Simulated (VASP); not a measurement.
# BaZn (Pm-3m) in VASP: single point with PBEsol

Aim: the single point of BaZn with PBEsol.

Everything below comes from runs of VASP 6.6.1. Logs are shortened: lines on timing, memory, paths and dates and some standing lists are left out, and cuts for length are marked.

## (1) The cell of the first run

It takes space group Pm-3m (No. 221, cubic). Conventional cell: a = 4.079 Å, b = 4.079 Å, c = 4.079 Å, α = 90.00°, β = 90.00°, γ = 90.00°. Ba (site symmetry m-3m) has 8 Zn at 3.53 Å and 6 Ba at 4.08 Å within 4.6 Å. Within 4.6 Å of Zn (site symmetry m-3m) lie 8 Ba at 3.53 Å and 6 Zn at 4.08 Å.

## (2) Single point, PBEsol

Input file INCAR:

```
SYSTEM = BaZn
ALGO = Normal ; EDIFF = 1E-6
ENCUT = 520 ; GGA = PS
ISIF = 2 ; ISMEAR = 0
LASPH = .True. ; LCHARG = .True.
LELF = .True. ; LREAL = .False.
LVHAR = .True. ; LWAVE = .False.
NBANDS = 18 ; NELM = 100
PREC = Accurate ; SIGMA = 0.15
```

Input file KPOINTS:

```
k-points
0
Gamma
  12 12 12
  0 0 0
```

Input file POSCAR:

```
BaZn
1.0
    4.0785133400      0.0000000000      0.0000000000
    0.0000000000      4.0785133400      0.0000000000
    0.0000000000      0.0000000000      4.0785133400
Ba Zn
1 1
Direct
    0.0000000000      0.0000000000      0.0000000000
    0.5000000000      0.5000000000      0.5000000000
```

Potentials or basis: VASP PAW PBE potentials, release 64 (Ba_sv, Zn).

Launch:

```sh
cat potpaw_PBE.64/Ba_sv/POTCAR potpaw_PBE.64/Zn/POTCAR > POTCAR
mpirun -np 1 vasp_std > vasp.out
```

OUTCAR:

```text
SYSTEM = BaZn
   EDIFF = 1E-6
   ENCUT = 520
   GGA = PS
   ISIF = 2
   ISMEAR = 0
   LASPH = .True.
   LREAL = .False.
   NELM = 100
   PREC = Accurate

 ion  position               nearest neighbor table
   1  0.000  0.000  0.000-   2 3.53   2 3.53   2 3.53   2 3.53   2 3.53   2 3.53   2 3.53   2 3.53

   2  0.500  0.500  0.500-   1 3.53   1 3.53   1 3.53   1 3.53   1 3.53   1 3.53   1 3.53   1 3.53

  LATTYP: Found a simple cubic cell.
 ALAT       =     4.0785133400

  Lattice vectors:

 A1 = (   4.0785133400,   0.0000000000,   0.0000000000)
 A2 = (   0.0000000000,   4.0785133400,   0.0000000000)
 A3 = (   0.0000000000,   0.0000000000,   4.0785133400)

Analysis of symmetry for initial positions (statically):
=====================================================================
 Subroutine PRICEL returns:
 Original cell was already a primitive cell.

 Routine SETGRP: Setting up the symmetry group for a
 simple cubic supercell.

 Subroutine GETGRP returns: Found 48 space group operations
 (whereof 48 operations were pure point group operations)
 out of a pool of 48 trial point group operations.

The static configuration has the point symmetry O_h .

Analysis of symmetry for dynamics (positions and initial velocities):
=====================================================================
 Subroutine PRICEL returns:
 Original cell was already a primitive cell.

 Routine SETGRP: Setting up the symmetry group for a
 simple cubic supercell.

 Subroutine GETGRP returns: Found 48 space group operations
 (whereof 48 operations were pure point group operations)
 out of a pool of 48 trial point group operations.

The dynamic configuration has the point symmetry O_h .

 Subroutine INISYM returns: Found 48 space group operations
 (whereof 48 operations are pure point group operations),
 and found     1 'primitive' translations

----------------------------------------------------------------------------------------

                                     Primitive cell

  volume of cell :      67.8431

  direct lattice vectors                    reciprocal lattice vectors
     4.078513340  0.000000000  0.000000000     0.245187380  0.000000000  0.000000000
     0.000000000  4.078513340  0.000000000     0.000000000  0.245187380  0.000000000
     0.000000000  0.000000000  4.078513340     0.000000000  0.000000000  0.245187380

  length of vectors
     4.078513340  4.078513340  4.078513340     0.245187380  0.245187380  0.245187380

  position of ions in fractional coordinates (direct lattice)
     0.000000000  0.000000000  0.000000000
     0.500000000  0.500000000  0.500000000

  ion indices of the primitive-cell ions
   primitive index   ion index
                 1           1
                 2           2

----------------------------------------------------------------------------------------

 KPOINTS: k-points

Automatic generation of k-mesh.
 Grid dimensions read from file:
 generate k-points for:   12   12   12

 Generating k-lattice:

  Cartesian coordinates                     Fractional coordinates (reciprocal lattice)
     0.020432282  0.000000000  0.000000000     0.083333333  0.000000000  0.000000000
     0.000000000  0.020432282  0.000000000     0.000000000  0.083333333  0.000000000
     0.000000000  0.000000000  0.020432282     0.000000000  0.000000000  0.083333333

  Length of vectors
     0.020432282  0.020432282  0.020432282

  Shift w.r.t. Gamma in fractional coordinates (k-lattice)
     0.000000000  0.000000000  0.000000000

 Subroutine IBZKPT returns following result:
 ===========================================

 Found     84 irreducible k-points:

 Following reciprocal coordinates:
            Coordinates               Weight
  0.000000  0.000000  0.000000      1.000000
  0.083333  0.000000  0.000000      6.000000
  0.166667  0.000000  0.000000      6.000000
  0.250000  0.000000  0.000000      6.000000
  0.333333  0.000000  0.000000      6.000000
  0.416667  0.000000  0.000000      6.000000
[... 16 lines left out ...]
  0.333333  0.333333  0.000000     12.000000
  0.416667  0.333333  0.000000     24.000000
 [... further k-points ...]
   k-points           NKPTS =     84   k-points in BZ     NKDIM =     84   number of bands    NBANDS=     18
   number of dos      NEDOS =    301   number of ions     NIONS =      2
   total plane-waves  NPLWV =  27000
   dimension x,y,z NGX =    30 NGY =   30 NGZ =   30
   dimension x,y,z NGXF=    60 NGYF=   60 NGZF=   60
   ions per type =               1   1
   NGX,Y,Z   is equivalent  to a cutoff of  12.23, 12.23, 12.23 a.u.
   NGXF,Y,Z  is equivalent  to a cutoff of  24.46, 24.46, 24.46 a.u.
 SYSTEM =  BaZn
   PREC   = accura    normal or accurate (medium, high low for compatibility)
   ISTART =      0    job   : 0-new  1-cont  2-samecut
   ICHARG =      2    charge: 1-file 2-atom 10-const
   ISPIN  =      1    spin polarized calculation?
   LNONCOLLINEAR =      F non collinear calculations
   LSORBIT =      F    spin-orbit coupling
   LASPH  =      T    aspherical Exc in radial PAW
   ENCUT  =  520.0 eV  38.22 Ry    6.18 a.u.   7.58  7.58  7.58*2*pi/ulx,y,z
   NELM   =    100;   NELMIN=  2; NELMDL= -5     # of ELM steps
   EDIFF  = 0.1E-05   stopping-criterion for ELM
   LREAL  =      F    real-space projection
   EDIFFG = 0.1E-04   stopping-criterion for IOM
   NSW    =      0    number of steps for IOM
   IBRION =     -1    ionic relax: 0-MD 1-quasi-New 2-CG
   NFREE  =      0    steps in history (QN), initial steepest desc. (CG)
   ISIF   =      2    stress and relaxation
   ISYM   =      2    0-nonsym 1-usesym 2-fastsym
   POTIM  = 0.5000    time-step for ionic-motion
   TEBEG  =    0.0;   TEEND  =   0.0 temperature during run
   PSTRESS=    0.0 pullay stress
   NELECT =      22.0000    total number of electrons
   NUPDOWN=      -1.0000    fix difference up-down
   EMIN   =  10.00;   EMAX   =-10.00  energy-range for DOS
   EFERMI =   0.00;   METHOD = LEGACY
   ISMEAR =     0;   SIGMA  =   0.15  broadening in eV -4-tet -1-fermi 0-gaus
   EFERMI_NEDOS =   21; number of points for ismear=-14 and -15
   IALGO  =     38    algorithm
   IMIX   =      4    mixing-type and parameters
     AMIX     =   0.40;   BMIX     =  1.00
     AMIX_MAG =   1.60;   BMIX_MAG =  1.00
  volume/ion in A,a.u.               =      33.92       228.91
  Fermi-wavevector in a.u.,A,eV,Ry     =   1.124727  2.125426 17.211521  1.265011
  Thomas-Fermi vector in A             =   2.261400
   LORBIT       =      0    0 simple, 1 ext, 2 COOP (PROOUT), +10 PAW based schemes
   GGA     = PS    functional components
   LHFCALC =     F    Hartree Fock is set to
   AEXX    =    0.0000 exact exchange contribution
   IVDW    =     0    specifies the selected vdW correction
   LEPSILON=     F    determine dielectric tensor
   LRPA    =     F    only Hartree local field effects (RPA)
 non-spin polarized calculation
 Gauss-broadening in eV      SIGMA  =   0.15
  energy-cutoff  :      520.00
  volume of cell :       67.84
 maximum number of plane-waves:      1856
   NGX = 15   NGY = 15   NGZ = 15

 number of electron      21.9999997 magnetization

 Free energy of the ion-electron system (eV)
  ---------------------------------------------------
  ext. energy  EPLUGINS =         0.00000000
  ---------------------------------------------------
  free energy    TOTEN  =        -3.96443802 eV

  energy without entropy =       -3.94594637  energy(sigma->0) =       -3.95519219

 E-fermi :   2.0194     XC(G=0):  -9.0106

 val. band max:        2.0057048822   @ k =   0.2500   0.1667   0.0000
 cond. band min:       2.0265965425   @ k =   0.4167   0.4167   0.0833
 fundamental gap:      0.0208916603
 Fermi energy:         2.0193562061

 k-point     1 :       0.0000    0.0000    0.0000
  band No.  band energies     occupation
      1     -26.2285      2.00000
      2     -11.1859      2.00000
      3     -11.1859      2.00000
      4     -11.1859      2.00000
      5      -4.9578      2.00000
      6      -4.9578      2.00000
[... 10 lines left out ...]
     17       6.9944      0.00000
     18       6.9944      0.00000

 k-point     2 :       0.0833    0.0000    0.0000
  band No.  band energies     occupation
      1     -26.2255      2.00000
      2     -11.2340      2.00000
      3     -11.1820      2.00000
      4     -11.1820      2.00000
      5      -4.9566      2.00000
      6      -4.9517      2.00000
[... 10 lines left out ...]
     17       7.3530      0.00000
     18       7.3530      0.00000

 k-point     3 :       0.1667    0.0000    0.0000
  band No.  band energies     occupation
      1     -26.2173      2.00000
      2     -11.3615      2.00000
      3     -11.1714      2.00000
      4     -11.1714      2.00000
      5      -4.9533      2.00000
      6      -4.9351      2.00000
[... 10 lines left out ...]
     17       7.9813      0.00000
     18       7.9813      0.00000

 k-point     4 :       0.2500    0.0000    0.0000
  band No.  band energies     occupation
      1     -26.2061      2.00000
      2     -11.5275      2.00000
      3     -11.1569      2.00000
      4     -11.1569      2.00000
      5      -4.9488      2.00000
      6      -4.9129      2.00000
[... 10 lines left out ...]
     17       8.6532      0.00000
     18       8.6532      0.00000

 k-point     5 :       0.3333    0.0000    0.0000
  band No.  band energies     occupation
      1     -26.1949      2.00000
      2     -11.6850      2.00000
      3     -11.1423      2.00000
      4     -11.1423      2.00000
      5      -4.9443      2.00000
      6      -4.8913      2.00000
[... 10 lines left out ...]
     17       8.6134      0.00000
     18       9.3564      0.00000

 k-point     6 :       0.4167    0.0000    0.0000
  band No.  band energies     occupation
      1     -26.1866      2.00000
      2     -11.7957      2.00000
      3     -11.1316      2.00000
      4     -11.1316      2.00000
      5      -4.9410      2.00000
      6      -4.8894      2.00000
[... 10 lines left out ...]
     17       8.1401      0.00000
     18      10.1091      0.00000

 k-point     7 :       0.5000    0.0000    0.0000
  band No.  band energies     occupation
      1     -26.1835      2.00000
      2     -11.8353      2.00000
      3     -11.1277      2.00000
      4     -11.1277      2.00000
      5      -4.9397      2.00000
      6      -4.8891      2.00000
[... 10 lines left out ...]
     17       8.2747      0.00000
     18       9.5362      0.00000

 k-point     8 :       0.0833    0.0833    0.0000
  band No.  band energies     occupation
      1     -26.2225      2.00000
      2     -11.2359      2.00000
      3     -11.2235      2.00000
      4     -11.1781      2.00000
      5      -4.9531      2.00000
      6      -4.9481      2.00000
[... 10 lines left out ...]
     17       7.2495      0.00000
     18       7.7584      0.00000
[... 229 lines left out ...]
     17       7.0284      0.00000
     18       9.5133      0.00000

 k-point    20 :       0.3333    0.2500    0.0000
  band No.  band energies     occupation
      1     -26.1733      2.00000
      2     -11.6300      2.00000
      3     -11.4515      2.00000
      4     -11.1115      2.00000
      5      -4.9278      2.00000
      6      -4.9160      2.00000
[... 10 lines left out ...]
     17       7.2670      0.00000
     18       9.2855      0.00000

 k-point    21 :       0.4167    0.2500    0.0000
  band No.  band energies     occupation
      1     -26.1652      2.00000
      2     -11.7339      2.00000
      3     -11.4348      2.00000
      4     -11.1003      2.00000
      5      -4.9262      2.00000
      6      -4.9206      2.00000
[... 10 lines left out ...]
     17       7.6852      0.00000
     18       8.9827      0.00000

 k-point    22 :       0.5000    0.2500    0.0000
  band No.  band energies     occupation
      1     -26.1622      2.00000
      2     -11.7713      2.00000
      3     -11.4284      2.00000
      4     -11.0962      2.00000
      5      -4.9251      2.00000
      6      -4.9229      2.00000
[... 10 lines left out ...]
     17       8.0382      0.00000
     18       8.8456      0.00000

 k-point    23 :       0.3333    0.3333    0.0000
  band No.  band energies     occupation
      1     -26.1624      2.00000
      2     -11.6147      2.00000
      3     -11.5831      2.00000
      4     -11.0959      2.00000
      5      -4.9296      2.00000
      6      -4.9223      2.00000
[... 10 lines left out ...]
     17       7.2319      0.00000
     18       8.7016      0.00000

 k-point    24 :       0.4167    0.3333    0.0000
  band No.  band energies     occupation
      1     -26.1544      2.00000
      2     -11.7023      2.00000
      3     -11.5767      2.00000
      4     -11.0845      2.00000
      5      -4.9357      2.00000
      6      -4.9230      2.00000
[... 10 lines left out ...]
     17       7.6598      0.00000
     18       8.1978      0.00000

 [... further k-points ...]
[... 5 lines left out ...]
  --------------------------------------------------------------------------------------
  -------------------------------------------------------------------------------------
  Total       -0.4605101     -0.4605101     -0.4605101      0.0000000      0.0000000      0.0000000
  in kB      -10.8753700    -10.8753700    -10.8753700      0.0000000      0.0000000      0.0000000
  external PRESSURE =     -10.8753700 kB  Pullay stress =       0.0000000 kB

 VOLUME and BASIS-vectors are now :
 -----------------------------------------------------------------------------
  energy-cutoff  :      520.00
  volume of cell :       67.84
      direct lattice vectors                 reciprocal lattice vectors
     4.078513340  0.000000000  0.000000000     0.245187380  0.000000000  0.000000000
     0.000000000  4.078513340  0.000000000     0.000000000  0.245187380  0.000000000
     0.000000000  0.000000000  4.078513340     0.000000000  0.000000000  0.245187380

 POSITION                                       TOTAL-FORCE (eV/Angst)
 -----------------------------------------------------------------------------------
      0.00000      0.00000      0.00000         0.000000      0.000000      0.000000
      2.03926      2.03926      2.03926         0.000000      0.000000      0.000000
 -----------------------------------------------------------------------------------
    total drift:                                0.000000      0.000000      0.000000

  FREE ENERGIE OF THE ION-ELECTRON SYSTEM (eV)
  ---------------------------------------------------
  free  energy   TOTEN  =        -3.9644380175 eV

  energy  without entropy=       -3.9459463724  energy(sigma->0) =       -3.95519219
```

Wall time 69 s (1 thread of Intel Xeon Platinum 8488C (Sapphire Rapids), shared host); peak memory 0.25 GiB.

Results:

| Property | Result |
| --- | --- |
| Free energy | -3.9644 eV |
| Pressure | -1.1 GPa |
| Band gap on the k mesh | zero (band 11 reaches 2.81 eV, above the bottom of band 12 at 0.80 eV) |

Caveat: the PAW data sets were made with another functional, which shifts forces and pressure a little; spin-orbit coupling is left out, which moves the levels of the heavy elements.
